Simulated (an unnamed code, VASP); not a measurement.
**In3Sn5Te8 (Sn0.62In0.38Te, rock salt): VASP beside the unnamed code**

One calculation is typed for both programs; each brings its own data sets. How far apart do they land? The cell is invented: As first built, before any earlier steps moved the atoms or strained the cell (in the runner's words): 1x2x2 conventional cells of the SnTe type (32 atoms: 6 In, 10 Sn, 16 Te); Sn/In share their sites, one random draw; start lattice by linear mixing of the end members' cells; atoms moved at random by 0.02 A. It may not be a known or stable phase. Of the first pair: The structure shown is the start of the unnamed-code relaxation below; VASP solves that cell, so the two are compared at the walk's first step.

Method: plane waves, with VASP 6.6.1 beside it; PBE, in the unnamed code.

## (1) The structure

The cell holds 32 atoms: 6 In, 10 Sn and 16 Te. Cell: a = 6.248 Å, b = 12.496 Å, c = 12.496 Å, α = 90.0°, β = 90.0°, γ = 90.0°. It derives from SnTe (SnTe type, space group 225), repeated 1×2×2. As first built, before any earlier steps moved the atoms or strained the cell (in the runner's words): 1x2x2 conventional cells of the SnTe type (32 atoms: 6 In, 10 Sn, 16 Te); Sn/In share their sites, one random draw; start lattice by linear mixing of the end members' cells; atoms moved at random by 0.02 A.

## (2) the unnamed code: relaxation, PBE

The unnamed code runs on its default PAW (the set named soft_2) files.

The two programs are compared at the cell with which this relaxation starts, whose forces are those of its first step.

Input file input.yaml:

```yaml
crystal:
  lattice:
    - [6.24785, 0.0, 0.0]
    - [0.0, 12.49571, 0.0]
    - [0.0, 0.0, 12.49571]
  atoms:
    - { symbol: In, position: [0.00114, 0.25017, 0.24851] }
    - { symbol: In, position: [0.99991, 0.25111, 0.74785] }
    - { symbol: In, position: [0.99854, 0.74696, 0.24794] }
    - { symbol: In, position: [0.4941, 0.49962, 0.24797] }
    - { symbol: In, position: [0.00087, 0.50025, 0.4997] }
    - { symbol: In, position: [0.49194, 0.74914, 0.49992] }
    - { symbol: Sn, position: [0.00036, 0.99755, 0.99924] }
    - { symbol: Sn, position: [0.49687, 0.99871, 0.2517] }
    - { symbol: Sn, position: [0.49742, 0.24995, 0.00142] }
    - { symbol: Sn, position: [0.99813, 0.99982, 0.50018] }
    - { symbol: Sn, position: [0.5002, 0.99804, 0.75012] }
    - { symbol: Sn, position: [0.50435, 0.24752, 0.50138] }
    - { symbol: Sn, position: [0.00038, 0.49897, 0.0032] }
    - { symbol: Sn, position: [0.50244, 0.74808, 0.00012] }
    - { symbol: Sn, position: [0.00185, 0.7497, 0.75109] }
    - { symbol: Sn, position: [0.49979, 0.50107, 0.7523] }
    - { symbol: Te, position: [0.49784, 0.00033, 0.99926] }
    - { symbol: Te, position: [0.50041, 0.2481, 0.24907] }
    - { symbol: Te, position: [0.99937, 0.00144, 0.25183] }
    - { symbol: Te, position: [0.99576, 0.24873, 0.00104] }
    - { symbol: Te, position: [0.49362, 0.99926, 0.49984] }
    - { symbol: Te, position: [0.50402, 0.2511, 0.74948] }
    - { symbol: Te, position: [0.99882, 0.9996, 0.75244] }
    - { symbol: Te, position: [0.99863, 0.24951, 0.50056] }
    - { symbol: Te, position: [0.49961, 0.49968, 0.99822] }
    - { symbol: Te, position: [0.49996, 0.74929, 0.25187] }
    - { symbol: Te, position: [0.00209, 0.49996, 0.25107] }
    - { symbol: Te, position: [0.99891, 0.75168, 0.99999] }
    - { symbol: Te, position: [0.50187, 0.49793, 0.50055] }
    - { symbol: Te, position: [0.4946, 0.74674, 0.74951] }
    - { symbol: Te, position: [0.99712, 0.50026, 0.75359] }
    - { symbol: Te, position: [0.99734, 0.749, 0.50033] }
kpoints:
  mp_grid: { grid: [4, 2, 2], shift: [0.5, 0.5, 0.5] }
hamiltonian:
  xc: pbe
scf:
  occupations: { method: methfessel_paxton, width: 0.15 }
output:
  forces: true
  stress: true
relax:
  f_tol: 0.02
  max_steps: 45
  cell: { stress_tol: 0.1 }
```

On the command line:

```sh
dft run input.yaml --threads 4 --pin off --max-ram 15360MiB --backend cpu --events-out ev --progress --plain --runs-dir out
```

Numbers of over 12 decimals in the logs are rounded to 6 here.

What it wrote:

```text
The last accepted step is kept in <dir> (removed where the run ends without a failure and the disk answers)
Engine: dft, aarch64-unknown-linux-gnu
Pseudopotentials: kind: paw
Pseudopotential: In, paw, valence charge 13, recommended cutoff 420 eV (normal), In.paw
Pseudopotential: Sn, paw, valence charge 14, recommended cutoff 420 eV (normal), Sn.paw
Pseudopotential: Te, paw, valence charge 16, recommended cutoff 420 eV (normal), Te.paw
Functional definition: PBE
  parameter kappa = 0.804
  parameter beta = 0.066725
  exchange = pbe_x(kappa = kappa, mu = beta*pi^2/3)
  correlation = pbe_c(beta = beta)
Crystal: 32 atoms, lattice volume = 975.557 Å³
Basis set: ecut = 420 eV, 19077 PW (Γ), exchange–correlation on 90×180×180 points (8 copies of the dense FFT grid, shifted against one another)
Bands: 285, of which v1, the nominal top of the filled ones, is band 237 counted from 1 (236 counted from 0)
Symmetry: 1 space group operations
Space group: P1 (ITA 1), of the structure as read, at distance tolerance 9.9e-5 Å
k-points: 8 of 16 (time reversal used)
Non-local potential: In, projectors of the file, l = 0: 2, l = 1: 2, l = 2: 2, l = 3: 2
Non-local potential: Sn, projectors of the file, l = 0: 2, l = 1: 2, l = 2: 2, l = 3: 2
Non-local potential: Te, projectors of the file, l = 0: 2, l = 1: 2, l = 2: 2, l = 3: 2
PAW form: soft (Blöchl's): semilocal exchange-correlation on the pseudo side does not see the compensation charge
PAW one-centre angular grid: In, 590 points (default); XC on 64 Gauss nodes
PAW one-centre angular grid: Sn, 590 points (default); XC on 64 Gauss nodes
PAW one-centre angular grid: Te, 590 points (default); XC on 64 Gauss nodes
Initial density: superposition of atomic densities (neutral atoms: chi_scale 0, normalization atom), corrected by the library's trained network
Initial wavefunctions: pseudopotential atomic-orbital guess
Functional: x = pbe(κ = 0.804, μ = 0.219515), c = pbe(β = 0.066725)
SCF iter   1: F=—  HF=-205517.369768 eV  |F-HF|=—  |Δ(HF+E_count)|=         —  Δρ=1.58e-3  dr2=1.20e-1  ethr=1.77e-3  ⟨swp⟩=6.5  Hψ=8802  notcnv=0  defer=8
preconditioner: auto → Kerker (q_TF=auto, 2.419 Å⁻¹)  [metal: Δε(μ)=0.050 eV  Ē_g=10.677 eV  σ=0.150 eV  W_gap=0.28  n_scr=232 (ndim 8)  ℏωp=17.4 eV  f_vac=0.010  D(μ)=19.29/eV (n_scr^D=118)]
SCF iter   2: F=—  HF=-205517.337782 eV  |F-HF|=—  |Δ(HF+E_count)|=   3.20e-2  S|Δr|=    0.00e0  Δρ=9.40e-4  dr2=6.24e-2  ethr=2.54e-5  ⟨swp⟩=2.0  Hψ=3916  notcnv=0  defer=8
SCF iter   3: F=—  HF=-205517.330562 eV  |F-HF|=—  |Δ(HF+E_count)|=   7.22e-3  S|Δr|=    0.00e0  Δρ=5.07e-4  dr2=8.78e-3  ethr=1.32e-5  ⟨swp⟩=2.0  Hψ=2443  notcnv=0  defer=8
SCF iter   4: F=—  HF=-205517.328896 eV  |F-HF|=—  |Δ(HF+E_count)|=   1.67e-3  S|Δr|=    0.00e0  Δρ=3.16e-4  dr2=2.57e-3  ethr=1.85e-6  ⟨swp⟩=2.0  Hψ=2266  notcnv=0  defer=8
SCF iter   5: F=—  HF=-205517.328575 eV  |F-HF|=—  |Δ(HF+E_count)|=   3.21e-4  S|Δr|=    0.00e0  Δρ=2.16e-4  dr2=5.35e-4  ethr=5.42e-7  ⟨swp⟩=2.0  Hψ=3407  notcnv=0  defer=8
SCF iter   6: F=—  HF=-205517.328401 eV  |F-HF|=—  |Δ(HF+E_count)|=   1.74e-4  S|Δr|=    0.00e0  Δρ=4.03e-5  dr2=9.41e-5  ethr=1.13e-7  ⟨swp⟩=2.0  Hψ=3324  notcnv=0  defer=8
SCF iter   7: F=—  HF=-205517.328695 eV  |F-HF|=—  |Δ(HF+E_count)|=   2.95e-4  S|Δr|=    0.00e0  Δρ=1.65e-5  dr2=1.81e-5  ethr=1.99e-8  ⟨swp⟩=2.0  Hψ=3484  notcnv=0  defer=8
SCF iter   8: F=—  HF=-205517.328695 eV  |F-HF|=—  |Δ(HF+E_count)|=   6.05e-7  S|Δr|=    0.00e0  Δρ=6.12e-6  dr2=1.79e-6  ethr=3.83e-9  ⟨swp⟩=2.0  Hψ=2481  notcnv=0  defer=8
SCF iter   9: F=—  HF=-205517.328695 eV  |F-HF|=—  |Δ(HF+E_count)|=   2.12e-8  S|Δr|=    0.00e0  Δρ=2.54e-6  dr2=2.70e-7  ethr=3.77e-10  ⟨swp⟩=2.0  Hψ=3286  notcnv=0  defer=8
SCF iter  10: F=-205517.328695 eV  HF=-205517.328695 eV  |F-HF|=4.19e-8  |Δ(HF+E_count)|=   1.18e-8  S|Δr|=    0.00e0  Δρ=1.22e-6  dr2=5.21e-8  ethr=2.11e-11  ⟨swp⟩=4.0  Hψ=6388  notcnv=0
SCF 1 converged in 10 iterations: F = -205517.328695 eV  dr2 = 5.21e-8
  greatest PAW one-centre occupation: 0.998 electrons in one spin orbital (limit 2), on the Te atom at site 24 (counted from 0), in its partial waves of l = 2
relax step   1: F+E_penalty+E_count = -205517.32869477 eV  Δ(F+E_penalty+E_count) = +0.000e0 eV  max|allowed force component| = 2.905e-1 eV/Å  Δτ_max = 0.0000 Å  P = +2.471 GPa  Ω = 975.557 Å³  (10 SCF iters, dr2 threshold 1.00e-7 eV, accepted)
Crystal: 32 atoms, lattice volume = 1068.830 Å³
Basis set: ecut = 420 eV, 20921 PW (Γ), exchange–correlation on 90×180×180 points (8 copies of the dense FFT grid, shifted against one another)
Initial density: handed on by an earlier stage of this run
Initial wavefunctions: those handed on with the density
iter 1 solved again at ethr=9.36e-5 eV; its pass at ethr=3.10e-3 eV (dr2=4.44e-1 eV) is discarded
[...]
Initial wavefunctions: pseudopotential atomic-orbital guess (no wavefunctions were taken with the density)
iter 1 solved again at ethr=3.13e-7 eV; its pass at ethr=3.10e-3 eV (dr2=1.48e-3 eV) is discarded
SCF iter   1: F=—  HF=-205517.796619 eV  |F-HF|=—  |Δ(HF+E_count)|=         —  Δρ=2.22e-4  dr2=1.65e-5  ethr=3.13e-7  ⟨swp⟩=4.0  Hψ=14796  notcnv=0
[...]
SCF converged after 7 iterations
Stability not checked: this state was not tested for a lower state beside it, because cold or Methfessel-Paxton smearing, or corrected tetrahedra, fill the levels in a way that the test cannot read (fill_not_monotonic; see scf.lower_state_search)
Free energy (F): -205517.804397 eV
Harris-Foulkes:  -205517.804397 eV  (|F-HF|=2.33e-10)
Internal energy: -205517.768722 eV  (E = F + TS)
E sigma→0 (E₀):  -205517.795478 eV
Entropy (-TS):   -0.035675 eV (-1.115 meV/atom)
Fermi energy:    8.707483 eV
Step filling:    the computed levels leave a gap of 0.0190 eV = 0.1 smearing widths at the electron count; against every level under it full and every level over it empty, smearing changes F+E_penalty+E_count by -13.133 meV and its σ→0 estimate by -4.215 meV
--- Per-component energies (eV) ---
  E_band       = -5515.662215
  E_kinetic    = 6176.827015
  E_local      = -36731.459082  (includes V_loc(G=0)·N_el)
  E_nonlocal   = -3091.500598
  E_hartree    = 21369.180382
  E_xc         = -7109.069220
  E_vxc        = -3221.240293  (∫ρ·V_xc dr)
  E_paw        = -140849.420625  (= ΣΔE_a)
  E_vpaw       = -11386.647089  (= ΣTr[D̂ρ^β])
  E_aug_tail   = -0.003123  (compensation charges beyond the density's cutoff)
  E_ewald      = -45282.323471
  E_smearing   = -0.035675  (= −TS)
  E_closure    = 0.000000  (closes the sum)
  Σ components = -205517.804397   (vs F -205517.804397, Δ=0.00e0)
--- Forces (eV/Å), atoms counted from 1 ---
  atom   1  In    -0.00130139    -0.00327846     0.00258432
  atom   2  In    -0.00023918    -0.00696425     0.00227706
  atom   3  In     0.00473157     0.00876900    -0.00009265
  atom   4  In     0.00390929     0.00220218    -0.00052670
  atom   5  In     0.00206372    -0.00241873    -0.00095964
  atom   6  In     0.00308569     0.00245757     0.00430856
  atom   7  Sn    -0.00288689     0.00547631     0.00481568
  atom   8  Sn     0.00009587    -0.00187550    -0.00031602
  atom   9  Sn    -0.00117826     0.00322628     0.00193031
  atom  10  Sn    -0.00402630     0.00149145     0.00473556
  atom  11  Sn    -0.00024636     0.00225439    -0.00197991
  atom  12  Sn    -0.00498972    -0.00171481    -0.00119075
  atom  13  Sn    -0.00040176     0.00160421    -0.00229374
  atom  14  Sn    -0.00287419     0.00462963    -0.00878765
  atom  15  Sn    -0.00601551     0.00211073     0.00344068
  atom  16  Sn    -0.00305167    -0.00371866     0.00174948
  atom  17  Te     0.00355623    -0.00564850     0.00117130
  atom  18  Te     0.00201585    -0.00005441    -0.00289411
  atom  19  Te     0.00094399    -0.00405012    -0.00579477
  atom  20  Te     0.00024217    -0.00360441    -0.00027636
  atom  21  Te     0.00214593    -0.00091804     0.00048352
  atom  22  Te     0.00305018     0.00030754    -0.00218698
  atom  23  Te     0.00126021     0.00545922    -0.00329776
  atom  24  Te     0.00250810     0.00138335    -0.00277226
  atom  25  Te     0.00016522    -0.00858376     0.00286367
  atom  26  Te    -0.00463805    -0.00181837     0.00304123
  atom  27  Te    -0.00419527     0.00025373     0.00397816
  atom  28  Te     0.00274294    -0.00205797    -0.00033828
  atom  29  Te    -0.00161396    -0.00044780    -0.00118655
  atom  30  Te     0.00429639     0.00279810     0.00167413
  atom  31  Te     0.00257982     0.00316795    -0.00003495
  atom  32  Te    -0.00173493    -0.00043773    -0.00412350
  max |Σ_I F_I| component: 1.06e-6 eV/Å
--- Stress (GPa, compression-positive) ---
        0.013766      -0.000453      -0.000459
       -0.000453      -0.001742       0.000065
       -0.000459       0.000065       0.008354
  P = ⅓ Tr σ = 0.0068 GPa (0.068 kbar)
--- Relaxed structure (5 steps of the walk, 5 accepted, 1 SCFs on fresh bases) ---
  F+E_penalty+E_count = -205517.80439667 eV   max|allowed force component| = 8.788e-3 eV/Å   (the final SCF, on the basis selected at the relaxed cell)
  cell:  # Å, volume = 1029.4181 Å³
    - [6.328141, 5.371445200114199e-5, 6.4783736349379e-5]
    - [0.000107429, 12.758934, 0.020416]
    - [0.000129568, 0.020416, 12.749771]
  atoms:
    - { symbol: In, position: [-0.000962857, 0.250397, 0.250531] }
    - { symbol: In, position: [0.998868, 0.249735, 0.748006] }
    - { symbol: In, position: [0.998641, 0.744279, 0.250848] }
    - { symbol: In, position: [0.498902, 0.499955, 0.251914] }
    - { symbol: In, position: [-0.000886559, 0.500879, 0.499747] }
    - { symbol: In, position: [0.498848, 0.748432, 0.499093] }
    - { symbol: Sn, position: [-0.000581163, 0.999174, 1.001031] }
    - { symbol: Sn, position: [0.499016, 0.998240, 0.251223] }
    - { symbol: Sn, position: [0.499240, 0.250474, 0.00119384] }
    - { symbol: Sn, position: [0.999589, 0.998189, 0.501059] }
    - { symbol: Sn, position: [0.499041, 0.999192, 0.750359] }
    - { symbol: Sn, position: [0.499557, 0.253364, 0.500305] }
    - { symbol: Sn, position: [-0.00076379, 0.499132, 0.00138689] }
    - { symbol: Sn, position: [0.499348, 0.749219, 0.00345974] }
    - { symbol: Sn, position: [-0.000383774, 0.747360, 0.746944] }
    - { symbol: Sn, position: [0.499310, 0.499959, 0.747559] }
    - { symbol: Te, position: [0.498549, -0.000822082, 1.000534] }
    - { symbol: Te, position: [0.498799, 0.248658, 0.250817] }
    - { symbol: Te, position: [0.998606, -0.00045375, 0.250575] }
    - { symbol: Te, position: [0.998819, 0.249275, -0.00115463] }
    - { symbol: Te, position: [0.498812, 0.998433, 0.500503] }
    - { symbol: Te, position: [0.498695, 0.249721, 0.750737] }
    - { symbol: Te, position: [0.998618, 1.000601, 0.750792] }
    - { symbol: Te, position: [0.998858, 0.250039, 0.499984] }
    - { symbol: Te, position: [0.498888, 0.500554, 1.000033] }
    - { symbol: Te, position: [0.499077, 0.748511, 0.250873] }
    - { symbol: Te, position: [-0.000684309, 0.496831, 0.250879] }
    - { symbol: Te, position: [0.998658, 0.749449, 0.999703] }
    - { symbol: Te, position: [0.499276, 0.501683, 0.500442] }
    - { symbol: Te, position: [0.498683, 0.750115, 0.750434] }
    - { symbol: Te, position: [0.998742, 0.498503, 0.750960] }
    - { symbol: Te, position: [0.999083, 0.750193, 0.500519] }
```

Elapsed: 8.6 min, on 4 threads of Arm Neoverse V2, shared host; peak memory 5.5 GiB.

Reading the cycles: dr2 is the Hartree energy of the density residual (eV), the measure of convergence; HF is the Harris–Foulkes estimate of the energy, which meets the free energy F at convergence.

## (3) VASP: single point, PBE, start cell, pair 1

The same cell, functional, mesh and smearing now go to VASP, with its own data sets.

Lines of VASP's logs that name or quote its potential files are left out.

Input file INCAR:

```
SYSTEM = In3Sn5Te8
PREC = Accurate
ENCUT = 400
EDIFF = 1E-06
NELM = 120
ISMEAR = 1
SIGMA = 0.15
LREAL = Auto
ALGO = Normal
GGA = PE
NBANDS = 184
LORBIT = 11
LWAVE = .FALSE.
LCHARG = .FALSE.
ISIF = 2
ISYM = 0
LASPH = .TRUE.
GGA_COMPAT = .FALSE.
KPAR = 4
```

Input file POSCAR:

```
In3Sn5Te8
1.0
    6.2478500000      0.0000000000      0.0000000000
    0.0000000000     12.4957100000      0.0000000000
    0.0000000000      0.0000000000     12.4957100000
In Sn Te
6 10 16
Direct
    0.0011363909      0.2501738597      0.2485092884
    0.9999119697      0.2511101810      0.7478486617
    0.9985354962      0.7469603568      0.2479410934
    0.4941059725      0.4996194694      0.2479731044
    0.0008642973      0.5002516864      0.4996994969
    0.4919452292      0.7491371039      0.4999235738
    0.0003521211      0.9975503593      0.9992389388
    0.4968749250      0.9987107575      0.2517023843
    0.4974191122      0.2499497828      0.0014164861
    0.9981353586      0.9998231393      0.5001796617
    0.5002040702      0.9980385268      0.7501214417
    0.5043494962      0.2475169478      0.5013800736
    0.0003841321      0.4989712469      0.0032010986
    0.5024448410      0.7480807413      0.0001200412
    0.0018566387      0.7496972961      0.7510897740
    0.4997879270      0.5010679665      0.7522981887
    0.4978352553      0.0003281126      0.9992629470
    0.5004121418      0.2481011483      0.2490694806
    0.9993677825      0.0014404944      0.2518304282
    0.9957665437      0.2487333653      0.0010403571
    0.4936258073      0.9992629470      0.4998435463
    0.5040133806      0.2511021783      0.7494812220
    0.9988235953      0.9995990624      0.7524422382
    0.9986315292      0.2495096317      0.5005637935
    0.4996118665      0.4996834914      0.9982225900
    0.4999639876      0.7492891560      0.2518704419
    0.0020967213      0.4999635875      0.2510701673
    0.9989036228      0.7516819773      0.9999911970
    0.5018686428      0.4979308899      0.5005477880
    0.4946021431      0.7467362799      0.7495132329
    0.9971270117      0.5002596891      0.7535866309
    0.9973350833      0.7490010572      0.5003317138
```

Input file KPOINTS:

```
Points of the shifted mesh
16
Reciprocal
 0.1250000000  0.2500000000  0.2500000000 1
 0.1250000000  0.2500000000  0.7500000000 1
 0.1250000000  0.7500000000  0.2500000000 1
 0.1250000000  0.7500000000  0.7500000000 1
 0.3750000000  0.2500000000  0.2500000000 1
 0.3750000000  0.2500000000  0.7500000000 1
 0.3750000000  0.7500000000  0.2500000000 1
 0.3750000000  0.7500000000  0.7500000000 1
 0.6250000000  0.2500000000  0.2500000000 1
 0.6250000000  0.2500000000  0.7500000000 1
 0.6250000000  0.7500000000  0.2500000000 1
 0.6250000000  0.7500000000  0.7500000000 1
 0.8750000000  0.2500000000  0.2500000000 1
 0.8750000000  0.2500000000  0.7500000000 1
 0.8750000000  0.7500000000  0.2500000000 1
 0.8750000000  0.7500000000  0.7500000000 1
```

The projector-augmented-wave data sets are In_d, Sn_d and Te (PBE family, release 64).

On the command line:

```sh
mpirun -np 4 vasp_std
```

What it wrote:

```text
[banner, memory and clock lines left out]
running    4 mpi-ranks, on    1 nodes
[...]
LDA part: xc-table for (Slater+PW92), standard interpolation
 POSCAR, INCAR and KPOINTS ok, starting setup
[...]
entering main loop
       N       E                     dE             d eps       ncg     rms          rms(c)
DAV:   1     0.349330869726E+04    0.34933E+04   -0.11139E+05  5888   0.169E+03
DAV:   2     0.573760168617E+03   -0.29195E+04   -0.28670E+04  5888   0.494E+02
DAV:   3    -0.452950552554E+02   -0.61906E+03   -0.59013E+03  6672   0.217E+02
DAV:   4    -0.109942722329E+03   -0.64648E+02   -0.62534E+02  6992   0.660E+01
[...]
DAV:  12    -0.112916692062E+03   -0.35279E-04   -0.14028E-04  7368   0.361E-02    0.546E-02
DAV:  13    -0.112916704341E+03   -0.12279E-04   -0.50212E-05  7152   0.218E-02    0.193E-02
DAV:  14    -0.112916705265E+03   -0.92408E-06   -0.48124E-06  5784   0.724E-03
   1 F= -.11291671E+03 E0= -.11290050E+03  d E =-.486145E-01
```

OUTCAR, selected parts (step 3):

```text
  Total       13.0021793     15.8737613     15.3465941     -0.0134096      0.1082510     -0.0747088
  in kB       21.3537554     26.0698156     25.2040377     -0.0220228      0.1777829     -0.1226959
  external PRESSURE =      24.2092029 kB  Pullay stress =       0.0000000 kB

 POSITION                                       TOTAL-FORCE (eV/Angst)
 -----------------------------------------------------------------------------------
      0.00710      3.12610      3.10530        -0.003477      0.080060      0.091462
      6.24730      3.13780      9.34490         0.068794      0.003490      0.046506
      6.23870      9.33380      3.09820         0.015307      0.011356      0.177775
      3.08710      6.24310      3.09860         0.108830      0.022858      0.202612
      0.00540      6.25100      6.24410         0.006193      0.040790      0.044542
      3.07360      9.36100      6.24690         0.081434     -0.161133     -0.072363
      0.00220     12.46510     12.48620        -0.016963      0.122683      0.081883
      3.10440     12.47960      3.14520         0.040984     -0.042504     -0.073885
      3.10780      3.12330      0.01770         0.002519     -0.044341     -0.034696
      6.23620     12.49350      6.25010        -0.034334     -0.112637      0.032838
      3.12520     12.47120      9.37330        -0.007768      0.082320      0.006850
      3.15110      3.09290      6.26510        -0.065988      0.235630     -0.056476
      0.00240      6.23500      0.04000        -0.005348     -0.034736     -0.023667
      3.13920      9.34780      0.00150        -0.039859      0.070358      0.139469
[...]
-----------------------------------------------------------------------------------
    total drift:                               -0.046694     -0.013731      0.035343

  FREE ENERGIE OF THE ION-ELECTRON SYSTEM (eV)
  ---------------------------------------------------
  free  energy   TOTEN  =      -112.9167052648 eV

  energy  without entropy=     -112.8680908079  energy(sigma->0) =     -112.90050045

[... 3 further parts left out ...]
[key lines of the parts left out:]
E-fermi :   6.7560
```

The run ends at a pressure of 2.42 GPa, with forces up to 0.32 eV/Å.

[end of part 1 of 2]

[Lines on the potential files, build, host, timing and source positions are cut from VASP's logs without a mark.]

[Logs are printed without paths, hosts, clocks, repeated set-up lines and the standing remarks that a program may print on its own settings, such as how far it seeks lower states.]

[Hosts, paths, dates, database ids (printed as entryN), source tags and the programs' standing remarks are cut or masked in the printed files.]

[VASP runs that did not converge can be left out without a line of their own.]
